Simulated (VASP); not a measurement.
# HoN (Fm-3m) in VASP: notebook

Runs on HoN. Level: LDA+U. Tasks: single point.

All numbers are computed with VASP 6.6.1; they aren't measurements. Logs are shortened: lines on timing, memory, paths and dates and some standing lists are left out, and cuts for length are marked.

## Step 1: The cell of the first run

The structure is cubic, space group Fm-3m (No. 225). Conventional cell: a = 4.874 Å, b = 4.874 Å, c = 4.874 Å, α = 90.00°, β = 90.00°, γ = 90.00°. Within 3.2 Å of Ho (site symmetry m-3m) lie 6 N at 2.44 Å. Within 3.2 Å of N (site symmetry m-3m) lie 6 Ho at 2.44 Å.

## Step 2: Single point, LDA+U, collinear spin, ferromagnetic start

INCAR reads:

```
SYSTEM = HoN
PREC     = Accurate       ! precision mode
ENCUT    = 600            ! plane-wave cutoff, eV
EDIFF    = 1E-6           ! SCF threshold, eV
ISMEAR   = -1             ! smearing method
SIGMA    = 0.1            ! smearing width, eV
LREAL    = .FALSE.        ! projectors in reciprocal space
LASPH    = .TRUE.         ! aspherical terms in the spheres
NELM     = 200            ! most SCF steps
ALGO     = Normal         ! electronic algorithm
ISIF     = 2              ! what is computed and relaxed
LWAVE    = .FALSE.        ! write WAVECAR
LCHARG   = .TRUE.         ! write CHGCAR
ISPIN    = 2              ! spin polarisation
MAGMOM   = 0.4 0          ! initial moments
LORBIT   = 11             ! projections on sites
LMAXMIX  = 6              ! l up to which the mixer works
LDAU     = .TRUE.         ! DFT+U
LDAUTYPE = 2            
LDAUL    = 3 -1           ! shell
LDAUU    = 5.4 0          ! U, eV
LDAUJ    = 0 0          
LDAUPRINT= 1            
GGA      = CA             ! functional
LELF     = .TRUE.         ! ELF
LVHAR    = .TRUE.       
NBANDS   = 24             ! bands
GGA_COMPAT= .FALSE.
```

KPOINTS reads:

```
regular mesh
0
G
  8 8 8
  0 0 0
```

POSCAR reads:

```
HoN
1.0
    0.0000000000      2.4370000000      2.4370000000
    2.4370000000      0.0000000000      2.4370000000
    2.4370000000      2.4370000000      0.0000000000
Ho N
1 1
Direct
    0.0000000000      0.0000000000      0.0000000000
    0.5000000000      0.5000000000      0.5000000000
```

Potentials or basis: VASP PAW PBE potentials, release 64 (Ho, N).

Started as:

```bash
> cat potpaw_PBE.64/Ho/POTCAR potpaw_PBE.64/N/POTCAR > POTCAR
> mpirun -np 1 vasp_std > vasp.out
```

OUTCAR:

```text
SYSTEM = HoN
   PREC = Accurate
   ENCUT = 600
   EDIFF = 1E-6
   ISMEAR = -1
   LREAL = .FALSE.
   LASPH = .TRUE.
   NELM = 200
   ISIF = 2
   ISPIN = 2
   LORBIT = 11
   GGA = CA

 ion  position               nearest neighbor table
   1  0.000  0.000  0.000-   2 2.44   2 2.44   2 2.44   2 2.44   2 2.44   2 2.44
   2  0.500  0.500  0.500-   1 2.44   1 2.44   1 2.44   1 2.44   1 2.44   1 2.44

  LATTYP: Found a face centered cubic cell.
 ALAT       =     4.8740000000

  Lattice vectors:

 A1 = (   0.0000000000,   2.4370000000,   2.4370000000)
 A2 = (   2.4370000000,   0.0000000000,   2.4370000000)
 A3 = (   2.4370000000,   2.4370000000,   0.0000000000)

Analysis of symmetry for initial positions (statically):
=====================================================================
 Subroutine PRICEL returns:
 Original cell was already a primitive cell.

 Routine SETGRP: Setting up the symmetry group for a
 face centered cubic supercell.

 Subroutine GETGRP returns: Found 48 space group operations
 (whereof 48 operations were pure point group operations)
 out of a pool of 48 trial point group operations.

The static configuration has the point symmetry O_h .

Analysis of symmetry for dynamics (positions and initial velocities):
=====================================================================
 Subroutine PRICEL returns:
 Original cell was already a primitive cell.

 Routine SETGRP: Setting up the symmetry group for a
 face centered cubic supercell.

 Subroutine GETGRP returns: Found 48 space group operations
 (whereof 48 operations were pure point group operations)
 out of a pool of 48 trial point group operations.

The dynamic configuration has the point symmetry O_h .

Analysis of structural, dynamic, and magnetic symmetry:
=====================================================================
 Subroutine PRICEL returns:
 Original cell was already a primitive cell.

 Routine SETGRP: Setting up the symmetry group for a
 face centered cubic supercell.

 Subroutine GETGRP returns: Found 48 space group operations
 (whereof 48 operations were pure point group operations)
 out of a pool of 48 trial point group operations.

The overall configuration has the point symmetry O_h .

 Subroutine INISYM returns: Found 48 space group operations
 (whereof 48 operations are pure point group operations),
 and found     1 'primitive' translations

----------------------------------------------------------------------------------------

                                     Primitive cell

  volume of cell :      28.9465

  direct lattice vectors                    reciprocal lattice vectors
     0.000000000  2.437000000  2.437000000    -0.205170291  0.205170291  0.205170291
[... 116 lines left out ...]
   LHFCALC =     F    Hartree Fock is set to
   AEXX    =    0.0000 exact exchange contribution
   IVDW    =     0    specifies the selected vdW correction
   LEPSILON=     F    determine dielectric tensor
   LRPA    =     F    only Hartree local field effects (RPA)
 spin polarized calculation
  energy-cutoff  :      600.00
  volume of cell :       28.95
 maximum number of plane-waves:       982
   NGX = 13   NGY = 13   NGZ = 13

 number of electron      26.0000003 magnetization       1.2681306

atom =   1  type =  1  l = 3

 onsite density matrix

spin component  1

  0.3845 -0.0000 -0.4691  0.0000  0.0000  0.0000 -0.0000
 -0.0000  0.0010  0.0000 -0.0000  0.0000  0.0000 -0.0000
 -0.4691  0.0000  0.6267 -0.0000 -0.0000 -0.0000  0.0000
  0.0000 -0.0000 -0.0000  0.0211  0.0000 -0.0000 -0.0000
  0.0000  0.0000 -0.0000  0.0000  0.6267 -0.0000  0.4691
  0.0000  0.0000 -0.0000 -0.0000 -0.0000  0.9900 -0.0000
 -0.0000 -0.0000  0.0000 -0.0000  0.4691 -0.0000  0.3845

spin component  2

  0.9963  0.0000  0.0020  0.0000  0.0000 -0.0000 -0.0000
  0.0000  0.9928 -0.0000  0.0000 -0.0000 -0.0000 -0.0000
  0.0020 -0.0000  0.9953 -0.0000 -0.0000 -0.0000  0.0000
  0.0000  0.0000 -0.0000  0.9979  0.0000 -0.0000  0.0000
  0.0000 -0.0000 -0.0000  0.0000  0.9953 -0.0000 -0.0020
 -0.0000 -0.0000 -0.0000 -0.0000 -0.0000  0.9937 -0.0000
 -0.0000 -0.0000  0.0000  0.0000 -0.0020 -0.0000  0.9963

 occupancies and eigenvectors

  o =  0.0010  v =  0.0000 -1.0000 -0.0000 -0.0000  0.0000 -0.0000 -0.0000  0.0000  0.0000  0.0000  0.0000  0.0000  0.0000  0.0000      0.0000  0.0000  0.0000  0.0000  0.0000  0.0000  0.0000  0.0000  0.0000  0.0000  0.0000  0.0000  0.0000  0.0000
  o =  0.0211  v =  0.0000  0.0000  0.0000 -0.0001  0.6124 -0.0000 -0.7906  0.0000  0.0000  0.0000  0.0000  0.0000  0.0000  0.0000      0.0000  0.0000  0.0000  0.0000  0.0000  0.0000  0.0000  0.0000  0.0000  0.0000  0.0000  0.0000  0.0000  0.0000
  o =  0.0211  v = -0.7906  0.0000 -0.6124  0.0000  0.0000  0.0000 -0.0000  0.0000  0.0000  0.0000  0.0000  0.0000  0.0000  0.0000      0.0000  0.0000  0.0000  0.0000  0.0000  0.0000  0.0000  0.0000  0.0000  0.0000  0.0000  0.0000  0.0000  0.0000
  o =  0.0211  v =  0.0000  0.0000 -0.0000 -1.0000 -0.0001 -0.0000  0.0001  0.0000  0.0000  0.0000  0.0000  0.0000  0.0000  0.0000      0.0000  0.0000  0.0000  0.0000  0.0000  0.0000  0.0000  0.0000  0.0000  0.0000  0.0000  0.0000  0.0000  0.0000
  o =  0.9900  v =  0.0000  0.0000 -0.0000  0.0000  0.0008 -1.0000  0.0006  0.0000  0.0000  0.0000  0.0000  0.0000  0.0000  0.0000      0.0000  0.0000  0.0000  0.0000  0.0000  0.0000  0.0000  0.0000  0.0000  0.0000  0.0000  0.0000  0.0000  0.0000
  o =  0.9900  v =  0.0000  0.0000  0.0000  0.0000 -0.7906 -0.0010 -0.6124  0.0000  0.0000  0.0000  0.0000  0.0000  0.0000  0.0000      0.0000  0.0000  0.0000  0.0000  0.0000  0.0000  0.0000  0.0000  0.0000  0.0000  0.0000  0.0000  0.0000  0.0000
  o =  0.9900  v =  0.6124  0.0000 -0.7906  0.0000  0.0000  0.0000 -0.0000  0.0000  0.0000  0.0000  0.0000  0.0000  0.0000  0.0000      0.0000  0.0000  0.0000  0.0000  0.0000  0.0000  0.0000  0.0000  0.0000  0.0000  0.0000  0.0000  0.0000  0.0000
  o =  0.9928  v =  0.0000  0.0000  0.0000  0.0000  0.0000  0.0000  0.0000 -0.0000 -1.0000  0.0000  0.0000 -0.0000  0.0000 -0.0000      0.0000  0.0000  0.0000  0.0000  0.0000  0.0000  0.0000  0.0000  0.0000  0.0000  0.0000  0.0000  0.0000  0.0000
  o =  0.9937  v =  0.0000  0.0000  0.0000  0.0000  0.0000  0.0000  0.0000  0.0000 -0.0000 -0.0000 -0.0000  0.0003 -1.0000  0.0002      0.0000  0.0000  0.0000  0.0000  0.0000  0.0000  0.0000  0.0000  0.0000  0.0000  0.0000  0.0000  0.0000  0.0000
  o =  0.9937  v =  0.0000  0.0000  0.0000  0.0000  0.0000  0.0000  0.0000 -0.6124  0.0000  0.7906  0.0000 -0.0004 -0.0000 -0.0003      0.0000  0.0000  0.0000  0.0000  0.0000  0.0000  0.0000  0.0000  0.0000  0.0000  0.0000  0.0000  0.0000  0.0000
  o =  0.9937  v =  0.0000  0.0000  0.0000  0.0000  0.0000  0.0000  0.0000  0.0003  0.0000 -0.0004 -0.0000 -0.7906 -0.0003 -0.6124      0.0000  0.0000  0.0000  0.0000  0.0000  0.0000  0.0000  0.0000  0.0000  0.0000  0.0000  0.0000  0.0000  0.0000
  o =  0.9979  v =  0.0000  0.0000  0.0000  0.0000  0.0000  0.0000  0.0000  0.7906  0.0000  0.6124 -0.0000  0.0000 -0.0000 -0.0000      0.0000  0.0000  0.0000  0.0000  0.0000  0.0000  0.0000  0.0000  0.0000  0.0000  0.0000  0.0000  0.0000  0.0000
  o =  0.9979  v =  0.0000  0.0000  0.0000  0.0000  0.0000  0.0000  0.0000  0.0000  0.0000 -0.0000  0.0005  0.6124 -0.0000 -0.7906      0.0000  0.0000  0.0000  0.0000  0.0000  0.0000  0.0000  0.0000  0.0000  0.0000  0.0000  0.0000  0.0000  0.0000
  o =  0.9979  v =  0.0000  0.0000  0.0000  0.0000  0.0000  0.0000  0.0000 -0.0000 -0.0000  0.0000 -1.0000  0.0003  0.0000 -0.0004      0.0000  0.0000  0.0000  0.0000  0.0000  0.0000  0.0000  0.0000  0.0000  0.0000  0.0000  0.0000  0.0000  0.0000

 number of electron      26.0000001 magnetization      -3.9977295

 Free energy of the ion-electron system (eV)
  ---------------------------------------------------
  ext. energy  EPLUGINS =         0.00000000
  ---------------------------------------------------
  free energy    TOTEN  =       -18.34888837 eV

  energy without entropy =      -18.34582374  energy(sigma->0) =      -18.34735605

 E-fermi :   3.2455     XC(G=0): -12.3528

 val. band max:        3.1147070708   @ k =   0.5000   0.5000   0.0000
 cond. band min:       3.3264523373   @ k =   0.0000   0.0000   0.0000
 fundamental gap:      0.2117452665
 Fermi energy:         3.2454795611

 spin component 1

 k-point     1 :       0.0000    0.0000    0.0000
  band No.  band energies     occupation
      1     -42.7204      1.00000
      2     -17.6890      1.00000
      3     -17.6890      1.00000
      4     -17.6890      1.00000
      5      -9.7630      1.00000
      6       0.0455      1.00000
[... 1289 lines left out ...]
     23      18.3786      0.00000
     24      18.4835      0.00000

 [... further k-points ...]

------------------------ aborting loop because EDIFF is reached ----------------------------------------

  FORCE on cell =-STRESS in cart. coord.  units (eV):
  Direction    XX          YY          ZZ          XY          YZ          ZX
  --------------------------------------------------------------------------------------
  -------------------------------------------------------------------------------------
  Total       -1.6034800     -1.6034800     -1.6034800      0.0000000     -0.0000000      0.0000000
  in kB      -88.7518793    -88.7518793    -88.7518793      0.0000000     -0.0000000      0.0000000
  external PRESSURE =     -88.7518793 kB  Pullay stress =       0.0000000 kB

 VOLUME and BASIS-vectors are now :
 -----------------------------------------------------------------------------
  energy-cutoff  :      600.00
  volume of cell :       28.95
      direct lattice vectors                 reciprocal lattice vectors
     0.000000000  2.437000000  2.437000000    -0.205170291  0.205170291  0.205170291
     2.437000000  0.000000000  2.437000000     0.205170291 -0.205170291  0.205170291
     2.437000000  2.437000000  0.000000000     0.205170291  0.205170291 -0.205170291

 POSITION                                       TOTAL-FORCE (eV/Angst)
 -----------------------------------------------------------------------------------
      0.00000      0.00000      0.00000         0.000000      0.000000      0.000000
      2.43700      2.43700      2.43700        -0.000000     -0.000000     -0.000000
 -----------------------------------------------------------------------------------
    total drift:                               -0.000000      0.000000      0.000000

  FREE ENERGIE OF THE ION-ELECTRON SYSTEM (eV)
  ---------------------------------------------------
  free  energy   TOTEN  =       -18.3488883680 eV

  energy  without entropy=      -18.3458237363  energy(sigma->0) =      -18.34735605

 total charge

# of ion       s       p       d       f       tot
--------------------------------------------------
    1        2.075   5.788   0.597   9.993  18.453
    2        1.224   2.389   0.000   0.000   3.614
--------------------------------------------------
tot          3.299   8.178   0.597   9.993  22.066

 magnetization (x)

# of ion       s       p       d       f       tot
--------------------------------------------------
    1       -0.003   0.024  -0.034  -3.931  -3.944
    2        0.003   0.025   0.000   0.000   0.028
--------------------------------------------------
tot          0.000   0.049  -0.034  -3.931  -3.916
```

It took 4.1 min on 1 thread of Intel Xeon 8481C, shared host; peak memory 0.2 GiB.

Results:

```
Free energy                                           : -18.3489 eV
Pressure                                              : -8.9 GPa
Band gap on the k mesh                                : zero (filled and empty bands overlap)
Net moment                                            : -4.00 μB per cell
Site moments                                          : Ho -3.94; N +0.03 μB
Valence electrons inside the program's atomic spheres : Ho 18.45; N 3.61
```

Eigenvalues of the final occupation matrices:
```
    site  spin  trace                         eigenvalues
site 1 f     1   3.03  0.00 0.02 0.02 0.02 0.99 0.99 0.99
site 1 f     2   6.97  0.99 0.99 0.99 0.99 1.00 1.00 1.00
```

Caveat: the magnetic or orbital state may not be the lowest; the cell stands under tension; the PAW data sets were made with another functional, which shifts forces and pressure a little; spin-orbit coupling is left out, which moves the levels of the heavy elements. The state reached can hang on the start; a lower one may exist.

(Continued in part 2 of 2.)

The gap in the log of VASP goes by the Fermi energy; the results here count the filled bands.